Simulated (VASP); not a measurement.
## Lattice of BW2 across functionals and dispersion corrections

Which functional gives the lattice of BW2 as experiment finds it, and is a dearer one worth its cost? The levels: LDA, PBEsol, r2SCAN, r2SCAN + rVV10, rev-vdW-DF2 and PBEsol + D3(BJ). The start is a cell from a database of measured crystal structures.

Calculated with VASP 6.6.1; LDA; plane waves and PAW (B, W), in the first sound run; inputs show where later runs differ.

## (1) Set-up

Before any relaxation, the start is as follows. The structure is tetragonal, space group I4/mcm (No. 140). The conventional cell has a = 5.568 Å, b = 5.568 Å, c = 4.744 Å, α = 90.00°, β = 90.00°, γ = 90.00°. Nearest to B lie 2 B at 2.37 Å and 8 W at 2.38 Å. Nearest to W lie 4 B at 2.38 Å and 3 W at 2.66 to 2.69 Å. Farther neighbours are not listed.

Coordinates:

```
B W
1.0
    -2.78400    2.78400    2.37200
     2.78400   -2.78400    2.37200
     2.78400    2.78400   -2.37200
B W
2 4
Cartesian
  0.0000 0.0000 1.1860
  0.0000 0.0000 3.5580
  0.9421 3.7261 0.0000
  1.8419 0.9421 0.0000
  1.8419 -0.9421 2.3720
  0.9421 1.8419 2.3720
```

## (2) Relaxation with LDA

Properties are meant for the cell that this level of theory prefers, so cell and atoms are relaxed first (ISIF = 3) until forces and stress are small; EDIFFG sets the threshold. LDA, the lowest rung, knows the local density alone.

File INCAR:

```
SYSTEM = BW2
PREC = Accurate
ENCUT = 520
EDIFF = 1E-06
NELM = 100
ISMEAR = -1
SIGMA = 0.05
LREAL = .FALSE.
ALGO = Normal
GGA = CA
NBANDS = 21
LASPH = .TRUE.
LORBIT = 11
LWAVE = .FALSE.
LCHARG = .FALSE.
KPAR = 4
IBRION = 2
NSW = 60
ISIF = 3
EDIFFG = -0.01
```

File POSCAR:

```
BW2
1.0
   -2.7840000000      2.7840000000      2.3720000000
    2.7840000000     -2.7840000000      2.3720000000
    2.7840000000      2.7840000000     -2.3720000000
B W
2 4
Direct
    0.2500000000      0.2500000000      0.0000000000
    0.7500000000      0.7500000000      0.0000000000
    0.6692000000      0.1692000000      0.8384000000
    0.1692000000      0.3308000000      0.5000000000
    0.3308000000      0.8308000000      0.1616000000
    0.8308000000      0.6692000000      0.5000000000
```

File KPOINTS:

```
Automatic mesh
0
Gamma
5 5 5
0 0 0
```

The projector-augmented-wave data sets are B and W (PBE family, release 64).

Launch:

```
$ mpirun -np 4 vasp_std
```

The program printed:

```text
[banner, memory and clock lines left out]
running    4 mpi-ranks, on    1 nodes
 distrk:  each k-point on    1 cores,    4 groups
 distr:  one band on    1 cores,    1 groups

 POSCAR found type information on POSCAR B W
 POSCAR found :  2 types and       6 ions
|                                                                             |
|               ----> ADVICE to this user running VASP <----                  |
|                                                                             |
|     You enforced a specific xc type in the INCAR file but a different       |
|     [... a line on the potential file left out ...]
|     I HOPE YOU KNOW WHAT YOU ARE DOING!                                     |
|                                                                             |

 LDA part: xc-table for (Slater(with rela. corr.)+CA(PZ))
 , standard interpolation
 POSCAR, INCAR and KPOINTS ok, starting setup
 FFT: planning ... GRIDC
 FFT: planning ... GRID_SOFT
 FFT: planning ... GRID
 WAVECAR not read
 entering main loop
       N       E                     dE             d eps       ncg     rms          rms(c)
DAV:   1     0.910020394410E+02    0.91002E+02   -0.13503E+04   756   0.130E+03
DAV:   2    -0.662316445772E+02   -0.15723E+03   -0.14770E+03   914   0.316E+02
DAV:   3    -0.785220424514E+02   -0.12290E+02   -0.11643E+02  1080   0.654E+01
DAV:   4    -0.788503896011E+02   -0.32835E+00   -0.32541E+00  1067   0.109E+01
DAV:   5    -0.788567404993E+02   -0.63509E-02   -0.63292E-02  1060   0.135E+00    0.549E+01
DAV:   6    -0.740272590553E+02    0.48295E+01   -0.18305E+01  1019   0.211E+01    0.242E+01
DAV:   7    -0.734292084787E+02    0.59805E+00   -0.22130E+00   970   0.915E+00    0.724E+00
DAV:   8    -0.733632866160E+02    0.65922E-01   -0.18276E-01  1008   0.277E+00    0.354E-01
DAV:   9    -0.733592474819E+02    0.40391E-02   -0.13779E-02   972   0.654E-01    0.211E-01
DAV:  10    -0.733587833809E+02    0.46410E-03   -0.12570E-03  1062   0.193E-01    0.373E-02
DAV:  11    -0.733587823374E+02    0.10435E-05   -0.37994E-04   982   0.968E-02    0.363E-02
DAV:  12    -0.733587691348E+02    0.13203E-04   -0.95124E-05   982   0.497E-02    0.453E-03
DAV:  13    -0.733587694394E+02   -0.30464E-06   -0.33378E-06   869   0.132E-02
   1 F= -.73358769E+02 E0= -.73345451E+02  d E =-.733588E+02
 curvature:   0.00 expect dE= 0.000E+00 dE for cont linesearch  0.000E+00
 trial: gam= 0.00000 g(F)=  0.461E-02 g(S)=  0.388E+00 ort = 0.000E+00 (trialstep = 0.100E+01)
 search vector abs. value=  0.393E+00
 bond charge predicted
       N       E                     dE             d eps       ncg     rms          rms(c)
DAV:   1    -0.732052450490E+02    0.15352E+00   -0.15480E+01   756   0.283E+01    0.123E+01
DAV:   2    -0.730077617790E+02    0.19748E+00   -0.21263E-01   861   0.328E+00    0.675E+00
DAV:   3    -0.729508999806E+02    0.56862E-01   -0.25708E-01  1140   0.315E+00    0.118E+00
DAV:   4    -0.729480648181E+02    0.28352E-02   -0.70548E-02  1001   0.141E+00    0.953E-01
DAV:   5    -0.729458011908E+02    0.22636E-02   -0.12862E-02   999   0.684E-01    0.153E-01
DAV:   6    -0.729458914528E+02   -0.90262E-04   -0.39417E-04   920   0.143E-01    0.854E-02
DAV:   7    -0.729459142276E+02   -0.22775E-04   -0.62770E-05   958   0.391E-02    0.292E-02
DAV:   8    -0.729459177812E+02   -0.35537E-05   -0.27936E-06   848   0.127E-02    0.743E-03
DAV:   9    -0.729459175482E+02    0.23302E-06   -0.17768E-06   595   0.672E-03
   2 F= -.72945918E+02 E0= -.72932839E+02  d E =0.412852E+00
[...]
3 F= -.73410263E+02 E0= -.73396879E+02  d E =-.514937E-01
[...]
4 F= -.73410311E+02 E0= -.73396923E+02  d E =-.515415E-01
[...]
5 F= -.73410294E+02 E0= -.73396903E+02  d E =-.515247E-01
[...]
6 F= -.73411993E+02 E0= -.73399186E+02  d E =-.169875E-02
[...]
7 F= -.73412177E+02 E0= -.73399232E+02  d E =-.188297E-02
[...]
8 F= -.73412073E+02 E0= -.73399130E+02  d E =0.103931E-03
 trial-energy change:    0.000104  1 .order    0.000104   -0.000178    0.000385
 step:   0.2565(harm=  0.2565)  dis= 0.00004  next Energy=   -73.412205 (dE=-0.281E-04)
 bond charge predicted
       N       E                     dE             d eps       ncg     rms          rms(c)
DAV:   1    -0.734122501503E+02   -0.17621E-03   -0.26089E-03   766   0.352E-01    0.148E-01
DAV:   2    -0.734122158968E+02    0.34253E-04   -0.35351E-05   824   0.398E-02    0.858E-02
DAV:   3    -0.734122063798E+02    0.95170E-05   -0.54680E-05  1158   0.440E-02    0.197E-02
DAV:   4    -0.734122053991E+02    0.98070E-06   -0.15711E-05  1059   0.208E-02    0.132E-02
DAV:   5    -0.734122049647E+02    0.43434E-06   -0.15201E-06   438   0.858E-03
   9 F= -.73412205E+02 E0= -.73399260E+02  d E =-.278106E-04
 curvature:  -0.13 expect dE=-0.435E-06 dE for cont linesearch -0.107E-07
 trial: gam= 0.03507 g(F)=  0.491E-06 g(S)=  0.289E-05 ort =-0.428E-05 (trialstep = 0.701E+00)
 search vector abs. value=  0.335E-05
 reached required accuracy - stopping structural energy minimisation
```

Run time: 23 s. Hardware: 4 MPI ranks of Intel Xeon 6975P-C (Granite Rapids), shared host; peak memory 0.84 GiB; 86 s of CPU time.

The logs omit lines about the potential files and the build; timing stands in the text.

OUTCAR, selected parts (step 2):

```text
ion  position               nearest neighbor table
   1  0.250  0.250  0.000-   3 2.38   4 2.38   5 2.38   6 2.38   6 2.38   5 2.38   4 2.38   3 2.38

  LATTYP: Found a body centered tetragonal cell.
 ALAT       =     5.5680000000
 C/A-ratio  =     0.8520114943

 Subroutine GETGRP returns: Found 16 space group operations
 (whereof  8 operations were pure point group operations)

The static configuration has the point symmetry C_4h.
 The point group associated with its full space group is D_4h.

 Found     18 irreducible k-points:

   k-points           NKPTS =     18   k-points in BZ     NKDIM =     18   number of bands    NBANDS=     21

   dimension x,y,z NGX =    36 NGY =   36 NGZ =   36
   dimension x,y,z NGXF=    72 NGYF=   72 NGZF=   72

   ENCUT  =  520.0 eV  38.22 Ry    6.18 a.u.   8.55  8.55  8.55*2*pi/ulx,y,z

   NELECT =      30.0000    total number of electrons

 k-points in reciprocal lattice and weights: Automatic mesh
   0.00000000  0.00000000  0.00000000       0.008
   0.20000000 -0.00000000  0.00000000       0.064
   0.40000000  0.00000000  0.00000000       0.064
   0.20000000  0.20000000  0.00000000       0.064
   0.40000000  0.20000000  0.00000000       0.128
  -0.40000000  0.20000000  0.00000000       0.128
  -0.20000000  0.20000000  0.00000000       0.032
   0.40000000  0.40000000  0.00000000       0.064
  -0.40000000  0.40000000  0.00000000       0.032
[...]
-0.40000000  0.40000000  0.40000000       0.032
  -0.40000000 -0.40000000  0.40000000       0.016

 average (electrostatic) potential at core
       1 -24.4527       2 -24.4527       3 -36.7355       4 -36.7355       5 -36.7355
       6 -36.7355

 E-fermi :   8.3537

 k-point     1 :       0.0000    0.0000    0.0000
  band No.  band energies     occupation
    ...
     11       5.0092      2.00000
     12       5.5875      2.00000
     13       6.8414      2.00000
     14       7.3221      2.00000
     15       8.3483      1.05341
     16       9.1320      0.00000
     17       9.1320      0.00000
     18       9.8795      0.00000
     19      10.8607      0.00000
     20      10.8607      0.00000
    ...

 k-point     2 :       0.2000   -0.0000    0.0000
  band No.  band energies     occupation
    ...
     11       5.4034      2.00000
     12       6.3224      2.00000
     13       6.4655      2.00000
     14       6.9050      2.00000
     15       8.1187      1.98195
     16       9.0780      0.00000
     17       9.4593      0.00000
     18      10.3462      0.00000
     19      10.6792      0.00000
     20      10.8203      0.00000
    ...

 k-point     3 :       0.4000    0.0000    0.0000
  band No.  band energies     occupation
    ...
     11       5.1648      2.00000
     12       5.7388      2.00000
     13       6.4040      2.00000
     14       6.9836      2.00000
     15       7.9833      1.99879
     16       9.5345      0.00000
     17      10.2001      0.00000
     18      10.2345      0.00000
     19      10.5177      0.00000
     20      10.9156      0.00000
    ...

  Total       -0.0109592     -0.0109592      0.0108984      0.0000000     -0.0000000      0.0000000
  in kB       -0.2448178     -0.2448178      0.2434604      0.0000000     -0.0000000      0.0000000
  external PRESSURE =      -0.0820584 kB  Pullay stress =       0.0000000 kB

  energy-cutoff  :      520.00
  volume of cell :       71.72
      direct lattice vectors                 reciprocal lattice vectors
    -2.757626127  2.757626127  2.357840439     0.000000000  0.181315369  0.212058455
     2.757626127 -2.757626127  2.357840439     0.181315369  0.000000000  0.212058455
     2.757626127  2.757626127 -2.357840439     0.181315369  0.181315369  0.000000000

 POSITION                                       TOTAL-FORCE (eV/Angst)
 -----------------------------------------------------------------------------------
      0.00000      0.00000      1.17892         0.000000     -0.000000     -0.000000
      0.00000      0.00000      3.53676         0.000000     -0.000000     -0.000000
      0.92839      3.68602      0.00000         0.001128      0.001128      0.000000
      1.82923      0.92839     -0.00000        -0.001128      0.001128     -0.000000
      1.82923     -0.92839      2.35784        -0.001128     -0.001128     -0.000000
      0.92839      1.82923      2.35784         0.001128     -0.001128     -0.000000
 -----------------------------------------------------------------------------------
    total drift:                                0.000000      0.000000     -0.000000

  FREE ENERGIE OF THE ION-ELECTRON SYSTEM (eV)
  ---------------------------------------------------
  free  energy   TOTEN  =       -73.4122049647 eV

  energy  without entropy=      -73.3863154075  energy(sigma->0) =      -73.39926019

 reached required accuracy - stopping structural energy minimisation

 total charge
# of ion       s       p       d       tot
------------------------------------------
    1        0.668   1.167   0.000   1.835
    2        0.668   1.167   0.000   1.835
    3        0.642   0.785   4.410   5.837
    4        0.642   0.785   4.410   5.837
    5        0.642   0.785   4.410   5.837
    6        0.642   0.785   4.410   5.837
--------------------------------------------------
tot          3.904   5.475  17.640  27.018

[... 3 further parts left out ...]
```

CONTCAR:

```
BW2
   1.00000000000000
    -2.7576261267976174    2.7576261267976174    2.3578404391419516
     2.7576261267976174   -2.7576261267976174    2.3578404391419516
     2.7576261267976174    2.7576261267976174   -2.3578404391419516
  B               W
     2     4
Direct
     0.2500000000000000    0.2500000000000000    0.0000000000000000
     0.7500000000000000    0.7500000000000000    0.0000000000000000
     0.6683318099221232    0.1683318099221160    0.8366636198442391
     0.1683318099221160    0.3316681900778769    0.5000000000000000
     0.3316681900778769    0.8316681900778768    0.1633363801557610
     0.8316681900778768    0.6683318099221232    0.5000000000000000
```

The k-mesh is coarse for a metal. The PAW data sets were made with PBE, though LDA sets exist; this is a small mismatch. The data set W keeps the semicore shell frozen, which is cheaper and a little less accurate. The run keeps the 16 symmetry operations of its start, so it cannot find a distortion of lower symmetry.

Step by step:

| step | energy less that of the first step (eV) | largest force (eV/Å) | pressure (GPa) | volume (Å³) |
| --- | --- | --- | --- | --- |
| 1 | 0.0000 | 0.1546 | -8.72 | 73.54 |
| 2 | 0.4129 | 0.1289 | 31.45 | 66.66 |
| 3 | -0.0515 | 0.1569 | -0.15 | 71.76 |
| 4 | -0.0515 | 0.1566 | 0.11 | 71.71 |
| 5 | -0.0515 | 0.1566 | 0.30 | 71.68 |
| 6 | -0.0532 | 0.0526 | 0.18 | 71.68 |
| 7 | -0.0534 | 0.0024 | 0.21 | 71.68 |
| 8 | -0.0533 | 0.0004 | -0.47 | 71.81 |
| 9 | -0.0534 | 0.0016 | -0.01 | 71.72 |

| conventional cell, symmetrised | before | after | change |
| --- | --- | --- | --- |
| a (Å) | 5.568 | 5.515 | -0.9 % |
| b (Å) | 5.568 | 5.515 | -0.9 % |
| c (Å) | 4.744 | 4.716 | -0.6 % |
| volume (Å³/atom) | 12.26 | 11.95 | -2.5 % |

The relaxed structure:

```xyz
6
Lattice="-2.7576 2.7576 2.3578 2.7576 -2.7576 2.3578 2.7576 2.7576 -2.3578" Properties=species:S:1:pos:R:3 pbc="T T T"
B     0.0000    0.0000    1.1789
B     0.0000    0.0000    3.5368
W     0.9284    3.6860    0.0000
W     1.8292    0.9284    0.0000
W     1.8292   -0.9284    2.3578
W     0.9284    1.8292    2.3578
```

Numbers from this step:

```yaml
electrons: 30
bands: 21
irreducible_k_points: 18
symmetry_operations: 16
free_energy_toten: -73.4122 eV
energy_at_zero_smearing: -73.3993 eV
fermi_energy: 8.354 eV
pressure: -0.008206 GPa
metallic: yes
scf_cycles_over_all_ionic_steps: 59
```

It ends with a largest force of 0.002 eV/Å and a pressure of -0.01 GPa. The volume lies -2.5 % from that of the database's start, which holds the thermal and zero-point expansion of its experiment. The conventional cell has a = 5.515 and c = 4.716 Å.

[end of part 1 of 3]

[Lines on the potential files, build, host, timing and source positions are cut from VASP's logs without a mark.]

[Logs are printed without paths, hosts, clocks, repeated set-up lines and the standing remarks that a program may print on its own settings, such as how far it seeks lower states.]

[Hosts, paths, dates, database ids (printed as entryN), source tags and the programs' standing remarks are cut or masked in the printed files.]

[A measured line is paired with the nearest computed mode of its activity, which favours agreement.]

[In band tables of VASP the shares of atoms and orbitals are scaled to a sum of 1 inside the atoms' spheres.]
